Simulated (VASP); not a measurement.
# Mg8I15 (a cell with a defect) in VASP: single point with PBE

Aim: the single point of Mg8I15 (a cell with a defect) with PBE.

Everything below comes from runs of VASP 6.6.1. Logs are shortened: lines on timing, memory, paths and dates and some standing lists are left out, and cuts for length are marked.

### Step 1. The cell of the first run

The cell holds a defect, 23 atoms: a = 8.354 Å, b = 8.354 Å, c = 13.801 Å, α = 90.00°, β = 90.00°, γ = 120.00°.

### Step 2. Single point, PBE

INCAR reads:

```
SYSTEM = Mg8I15
  ALGO = Normal
  EDIFF = 1E-6
  ENCUT = 520
  GGA = PE
  ISIF = 2
  ISMEAR = -1
  LASPH = .True.
  LCHARG = .False.
  LREAL = Auto
  LWAVE = .False.
  NBANDS = 78
  NELM = 100
  PREC = Accurate
  SIGMA = 0.05
```

KPOINTS reads:

```
k-points
0
Gamma
  2 2 1
  0 0 0
```

POSCAR reads:

```
Mg8I15
1.0
    8.3542923900      0.0000002200      0.0000000000
   -4.1771460000      7.2350295500      0.0000000000
    0.0000000000      0.0000000000     13.8014680000
Mg I
8 15
Direct
   -0.0327199730     -0.0635556482     -0.0163497100
    0.0089560973      0.0197663323      0.5003455430
    0.0001069398      0.4813471702     -0.0066453800
    0.0085440889      0.5217030521      0.5025879131
    0.5055877363      0.0131905320      0.0128666748
    0.5079502641      0.0177511215      0.5000138391
    0.4793441899      0.4812411436     -0.0066092245
    0.5113070096      0.5217048336      0.5025853771
    0.1791779494      0.3602122068      0.3861949323
    0.1571552593      0.3161582064      0.8734555628
    0.3417572507      0.1851970217      0.6213531053
    0.1743899556      0.8526931257      0.3792437152
    0.3290422656      0.6599995058      0.1197099468
    0.1702943239      0.8212972624      0.8784012686
    0.3440543697      0.6899576415      0.6230061904
    0.6741453879      0.3501435390      0.3814962292
    1.0698622530      0.1415703637      0.1407204654
    0.6636551577      0.3290895825      0.8707511404
    0.8415904999      0.1851910632      0.6213530329
    0.6764462464      0.8526924194      0.3792392230
    0.7928718118      0.5875861040      0.1170397961
    0.6490813514      0.8212711249      0.8784487273
    0.8428306373      0.6875164476      0.6225146484
```

Potentials or basis: VASP PAW PBE potentials, release 64 (Mg, I).

Started as:

```bash
$ cat potpaw_PBE.64/Mg/POTCAR potpaw_PBE.64/I/POTCAR > POTCAR
$ mpirun -np 1 vasp_std > vasp.out
```

OUTCAR:

```text
SYSTEM = Mg8I15
   EDIFF = 1E-6
   ENCUT = 520
   GGA = PE
   ISIF = 2
   ISMEAR = -1
   LASPH = .True.
   LREAL = Auto
   NELM = 100
   PREC = Accurate

 ion  position               nearest neighbor table
   1  0.967  0.936  0.984-  17 2.63  22 2.75  14 2.75  21 3.12  10 3.14
   2  0.009  0.020  0.500-   9 2.92  12 2.93  20 2.93  19 2.93  11 2.93  23 2.94
   3  0.000  0.481  0.993-  10 2.86  21 2.87  14 2.93  13 2.95  18 2.97
   4  0.009  0.522  0.503-   9 2.89  23 2.91  19 2.94  12 2.94  16 2.94  15 2.94
   5  0.506  0.013  0.013-  13 2.95  18 3.01  14 3.06  22 3.06
   6  0.508  0.018  0.500-  16 2.91  15 2.92  12 2.93  20 2.93  11 2.94  19 2.94
   7  0.479  0.481  0.993-  10 2.86  21 2.87  22 2.93  13 2.95  18 2.97
   8  0.511  0.522  0.503-   9 2.89  23 2.91  11 2.94  20 2.94  16 2.94  15 2.94
   9  0.179  0.360  0.386-   4 2.89   8 2.89   2 2.92
  10  0.157  0.316  0.873-   7 2.86   3 2.86   1 3.14
  11  0.342  0.185  0.621-   2 2.93   8 2.94   6 2.94
  12  0.174  0.853  0.379-   2 2.93   6 2.93   4 2.94
  13  0.329  0.660  0.120-   5 2.95   3 2.95   7 2.95
  14  0.170  0.821  0.878-   1 2.75   3 2.93   5 3.06
  15  0.344  0.690  0.623-   6 2.92   8 2.94   4 2.94
  16  0.674  0.350  0.381-   6 2.91   8 2.94   4 2.94
  17  0.070  0.142  0.141-   1 2.63
  18  0.664  0.329  0.871-   3 2.97   7 2.97   5 3.01
  19  0.842  0.185  0.621-   2 2.93   4 2.94   6 2.94
  20  0.676  0.853  0.379-   2 2.93   6 2.93   8 2.94
  21  0.793  0.588  0.117-   7 2.87   3 2.87   1 3.12
  22  0.649  0.821  0.878-   1 2.75   7 2.93   5 3.06
  23  0.843  0.688  0.623-   4 2.91   8 2.91   2 2.94

  LATTYP: Found a hexagonal cell.
 ALAT       =     8.3542923900
 C/A-ratio  =     1.6520211833

  Lattice vectors:

 A1 = (   8.3542923900,   0.0000002200,   0.0000000000)
 A2 = (  -4.1771460000,   7.2350295500,   0.0000000000)
 A3 = (   0.0000000000,   0.0000000000,  13.8014680000)

Analysis of symmetry for initial positions (statically):
=====================================================================
 Subroutine PRICEL returns:
 Original cell was already a primitive cell.

 Routine SETGRP: Setting up the symmetry group for a
 hexagonal supercell.

 Subroutine GETGRP returns: Found  1 space group operations
 (whereof  1 operations were pure point group operations)
 out of a pool of 24 trial point group operations.

The static configuration has the point symmetry C_1 .

Analysis of symmetry for dynamics (positions and initial velocities):
=====================================================================
 Subroutine PRICEL returns:
 Original cell was already a primitive cell.

 Routine SETGRP: Setting up the symmetry group for a
 hexagonal supercell.

 Subroutine GETGRP returns: Found  1 space group operations
 (whereof  1 operations were pure point group operations)
 out of a pool of 24 trial point group operations.

The dynamic configuration has the point symmetry C_1 .

 Subroutine INISYM returns: Found  1 space group operations
 (whereof  1 operations are pure point group operations),
 and found     1 'primitive' translations

----------------------------------------------------------------------------------------

                                     Primitive cell

  volume of cell :     834.2098

  direct lattice vectors                    reciprocal lattice vectors
     8.354292390  0.000000220  0.000000000     0.119698945  0.069108214  0.000000000
    -4.177146000  7.235029550  0.000000000    -0.000000004  0.138216434  0.000000000
     0.000000000  0.000000000 13.801468000     0.000000000  0.000000000  0.072456060

  length of vectors
     8.354292390  8.354292387 13.801468000     0.138216434  0.138216434  0.072456060

  position of ions in fractional coordinates (direct lattice)
     0.967280027  0.936444352  0.983650290
     0.008956097  0.019766332  0.500345543
     0.000106940  0.481347170  0.993354620
     0.008544089  0.521703052  0.502587913
     0.505587736  0.013190532  0.012866675
     0.507950264  0.017751121  0.500013839
[... 15 lines left out ...]
     0.649081351  0.821271125  0.878448727
     0.842830637  0.687516448  0.622514648

  ion indices of the primitive-cell ions
   primitive index   ion index
                 1           1
                 2           2
                 3           3
                 4           4
                 5           5
                 6           6
[... 15 lines left out ...]
                22          22
                23          23

----------------------------------------------------------------------------------------

 KPOINTS: k-points

Automatic generation of k-mesh.
 Grid dimensions read from file:
 generate k-points for:    2    2    1

 Generating k-lattice:

  Cartesian coordinates                     Fractional coordinates (reciprocal lattice)
     0.059849472  0.034554107  0.000000000     0.500000000 -0.000000000  0.000000000
    -0.000000002  0.069108217  0.000000000     0.000000000  0.500000000  0.000000000
     0.000000000  0.000000000  0.072456060     0.000000000  0.000000000  1.000000000

  Length of vectors
     0.069108217  0.069108217  0.072456060

  Shift w.r.t. Gamma in fractional coordinates (k-lattice)
     0.000000000  0.000000000  0.000000000

 Subroutine IBZKPT returns following result:
 ===========================================

 Found      4 irreducible k-points:

 Following reciprocal coordinates:
            Coordinates               Weight
  0.000000  0.000000  0.000000      1.000000
  0.500000  0.000000  0.000000      1.000000
  0.000000  0.500000  0.000000      1.000000
  0.500000  0.500000  0.000000      1.000000
   k-points           NKPTS =      4   k-points in BZ     NKDIM =      4   number of bands    NBANDS=     78
   number of dos      NEDOS =    301   number of ions     NIONS =     23
   total plane-waves  NPLWV = 442368
   dimension x,y,z NGX =    64 NGY =   64 NGZ =  108
   dimension x,y,z NGXF=   128 NGYF=  128 NGZF=  216
   ions per type =               8  15
   NGX,Y,Z   is equivalent  to a cutoff of  12.74, 12.74, 13.01 a.u.
   NGXF,Y,Z  is equivalent  to a cutoff of  25.47, 25.47, 26.02 a.u.
 SYSTEM =  Mg8I15
   PREC   = accura    normal or accurate (medium, high low for compatibility)
   ISTART =      0    job   : 0-new  1-cont  2-samecut
   ICHARG =      2    charge: 1-file 2-atom 10-const
   ISPIN  =      1    spin polarized calculation?
   LNONCOLLINEAR =      F non collinear calculations
   LSORBIT =      F    spin-orbit coupling
   LASPH  =      T    aspherical Exc in radial PAW
   ENCUT  =  520.0 eV  38.22 Ry    6.18 a.u.  15.53 15.53 25.66*2*pi/ulx,y,z
   NELM   =    100;   NELMIN=  2; NELMDL= -5     # of ELM steps
   EDIFF  = 0.1E-05   stopping-criterion for ELM
   LREAL  =      T    real-space projection
   EDIFFG = 0.1E-04   stopping-criterion for IOM
   NSW    =      0    number of steps for IOM
   IBRION =     -1    ionic relax: 0-MD 1-quasi-New 2-CG
   NFREE  =      0    steps in history (QN), initial steepest desc. (CG)
   ISIF   =      2    stress and relaxation
   ISYM   =      2    0-nonsym 1-usesym 2-fastsym
   POTIM  = 0.5000    time-step for ionic-motion
   TEBEG  =    0.0;   TEEND  =   0.0 temperature during run
   PSTRESS=    0.0 pullay stress
   NELECT =     121.0000    total number of electrons
   NUPDOWN=      -1.0000    fix difference up-down
   EMIN   =  10.00;   EMAX   =-10.00  energy-range for DOS
   EFERMI =   0.00;   METHOD = LEGACY
   ISMEAR =    -1;   SIGMA  =   0.05  broadening in eV -4-tet -1-fermi 0-gaus
   EFERMI_NEDOS =   21; number of points for ismear=-14 and -15
   IALGO  =     38    algorithm
   IMIX   =      4    mixing-type and parameters
     AMIX     =   0.40;   BMIX     =  1.00
     AMIX_MAG =   1.60;   BMIX_MAG =  1.00
  volume/ion in A,a.u.               =      36.27       244.76
  Fermi-wavevector in a.u.,A,eV,Ry     =   0.860158  1.625463 10.066565  0.739872
  Thomas-Fermi vector in A             =   1.977621
   LORBIT       =      0    0 simple, 1 ext, 2 COOP (PROOUT), +10 PAW based schemes
   GGA     = PE    functional components
   LHFCALC =     F    Hartree Fock is set to
   AEXX    =    0.0000 exact exchange contribution
   IVDW    =     0    specifies the selected vdW correction
   LEPSILON=     F    determine dielectric tensor
   LRPA    =     F    only Hartree local field effects (RPA)
 non-spin polarized calculation
  energy-cutoff  :      520.00
  volume of cell :      834.21
 maximum number of plane-waves:     22455
 NGX is ok and might be reduce to    64
   NGX = 31   NGY = 31   NGZ = 51

 number of electron     120.9999998 magnetization

 Free energy of the ion-electron system (eV)
  ---------------------------------------------------
  ext. energy  EPLUGINS =         0.00000000
  ---------------------------------------------------
  free energy    TOTEN  =       -56.04610160 eV

  energy without entropy =      -56.01272443  energy(sigma->0) =      -56.02941302

 E-fermi :   4.5001     XC(G=0):  -7.9181

 val. band max:        4.4465882344   @ k =   0.0000   0.5000   0.0000
 cond. band min:       4.5961109289   @ k =   0.5000   0.5000   0.0000
 fundamental gap:      0.1495226946
 Fermi energy:         4.5001282814

 k-point     1 :       0.0000    0.0000    0.0000
  band No.  band energies     occupation
      1     -10.2493      2.00000
      2     -10.1022      2.00000
      3      -9.7452      2.00000
      4      -9.7052      2.00000
      5      -9.6491      2.00000
      6      -9.6312      2.00000
[... 64 lines left out ...]
     71       6.5681      0.00000
     72       6.6996      0.00000

 k-point     2 :       0.5000    0.0000    0.0000
  band No.  band energies     occupation
      1     -10.0143      2.00000
      2      -9.9767      2.00000
      3      -9.8657      2.00000
      4      -9.8467      2.00000
      5      -9.6954      2.00000
      6      -9.6523      2.00000
[... 64 lines left out ...]
     71       7.1710      0.00000
     72       7.2155      0.00000

 k-point     3 :       0.0000    0.5000    0.0000
  band No.  band energies     occupation
      1     -10.0782      2.00000
      2      -9.9215      2.00000
      3      -9.8660      2.00000
      4      -9.7909      2.00000
      5      -9.7083      2.00000
      6      -9.6988      2.00000
[... 64 lines left out ...]
     71       6.9821      0.00000
     72       7.1819      0.00000

 k-point     4 :       0.5000    0.5000    0.0000
  band No.  band energies     occupation
      1     -10.0141      2.00000
      2      -9.9770      2.00000
      3      -9.8656      2.00000
      4      -9.8468      2.00000
      5      -9.6956      2.00000
      6      -9.6519      2.00000
[... 64 lines left out ...]
     71       7.1710      0.00000
     72       7.2153      0.00000
 [bands above 72 left out]

------------------------ aborting loop because EDIFF is reached ----------------------------------------

  FORCE on cell =-STRESS in cart. coord.  units (eV):
  Direction    XX          YY          ZZ          XY          YZ          ZX
  --------------------------------------------------------------------------------------
  -------------------------------------------------------------------------------------
  Total        2.7636529      5.8881595      6.6978387      0.0019152      0.5873206     -0.0019878
  in kB        5.3078520     11.3087572     12.8638213      0.0036783      1.1280038     -0.0038177
  external PRESSURE =       9.8268102 kB  Pullay stress =       0.0000000 kB

 VOLUME and BASIS-vectors are now :
 -----------------------------------------------------------------------------
  energy-cutoff  :      520.00
  volume of cell :      834.21
      direct lattice vectors                 reciprocal lattice vectors
     8.354292390  0.000000220  0.000000000     0.119698945  0.069108214  0.000000000
    -4.177146000  7.235029550  0.000000000    -0.000000004  0.138216434  0.000000000
     0.000000000  0.000000000 13.801468000     0.000000000  0.000000000  0.072456060

 POSITION                                       TOTAL-FORCE (eV/Angst)
 -----------------------------------------------------------------------------------
      4.16928      6.77520     13.57582        -0.000260     -0.011769     -0.019008
     -0.00775      0.14301      6.90550         0.000295      0.010583     -0.004843
     -2.00976      3.48256     13.70975        -0.001024      0.002493      0.001549
     -2.10785      3.77454      6.93645        -0.002398      0.005055      0.002366
      4.16873      0.09543      0.17758        -0.000496     -0.007422     -0.014728
      4.16942      0.12843      6.90092         0.000415      0.007273      0.002565
[... 15 lines left out ...]
      1.99205      5.94192     12.12388         0.008540     -0.000595      0.028697
      4.16940      4.97420      8.59162        -0.004652     -0.009265     -0.012376
 -----------------------------------------------------------------------------------
    total drift:                               -0.002211      0.001097     -0.000992

  FREE ENERGIE OF THE ION-ELECTRON SYSTEM (eV)
  ---------------------------------------------------
  free  energy   TOTEN  =       -56.0461016024 eV

  energy  without entropy=      -56.0127244337  energy(sigma->0) =      -56.02941302
```

It took 8.6 min on 1 thread of Intel Xeon Platinum 8488C (Sapphire Rapids), shared host; peak memory 0.88 GiB.

What came out:

| Property | Result |
| --- | --- |
| Free energy | -56.0461 eV |
| Pressure | 1.0 GPa |
| Largest force | 0.030 eV/Å |
| Band gap on the k mesh | zero (an odd number of electrons rules out a gap without spin polarisation) |

Forces in eV/Å, atoms in the order of the input:
```
Mg   0.000 -0.012 -0.019
Mg   0.000  0.011 -0.005
Mg  -0.001  0.002  0.002
Mg  -0.002  0.005  0.002
Mg   0.000 -0.007 -0.015
Mg   0.000  0.007  0.003
Mg   0.001  0.003  0.001
Mg   0.003  0.005  0.003
I    0.000 -0.009  0.001
I   -0.001 -0.009 -0.006
I    0.003 -0.010 -0.009
I   -0.003  0.004  0.009
I    0.002  0.022 -0.009
I   -0.007 -0.003  0.028
I   -0.001 -0.005 -0.008
I   -0.001  0.005  0.002
I    0.001  0.007  0.002
I    0.003 -0.011  0.014
I   -0.005 -0.010 -0.009
I    0.001  0.006  0.009
I    0.000  0.011 -0.013
I    0.009 -0.001  0.029
I   -0.005 -0.009 -0.012
```

Caveat: the k points lie up to 0.46 Å⁻¹ apart, too coarse for converged energies and pressures of a metal; spin-orbit coupling is left out, which moves the levels of the heavy elements; an odd number of electrons without spin polarisation forces a metal; a magnetic or distorted state may lie lower.
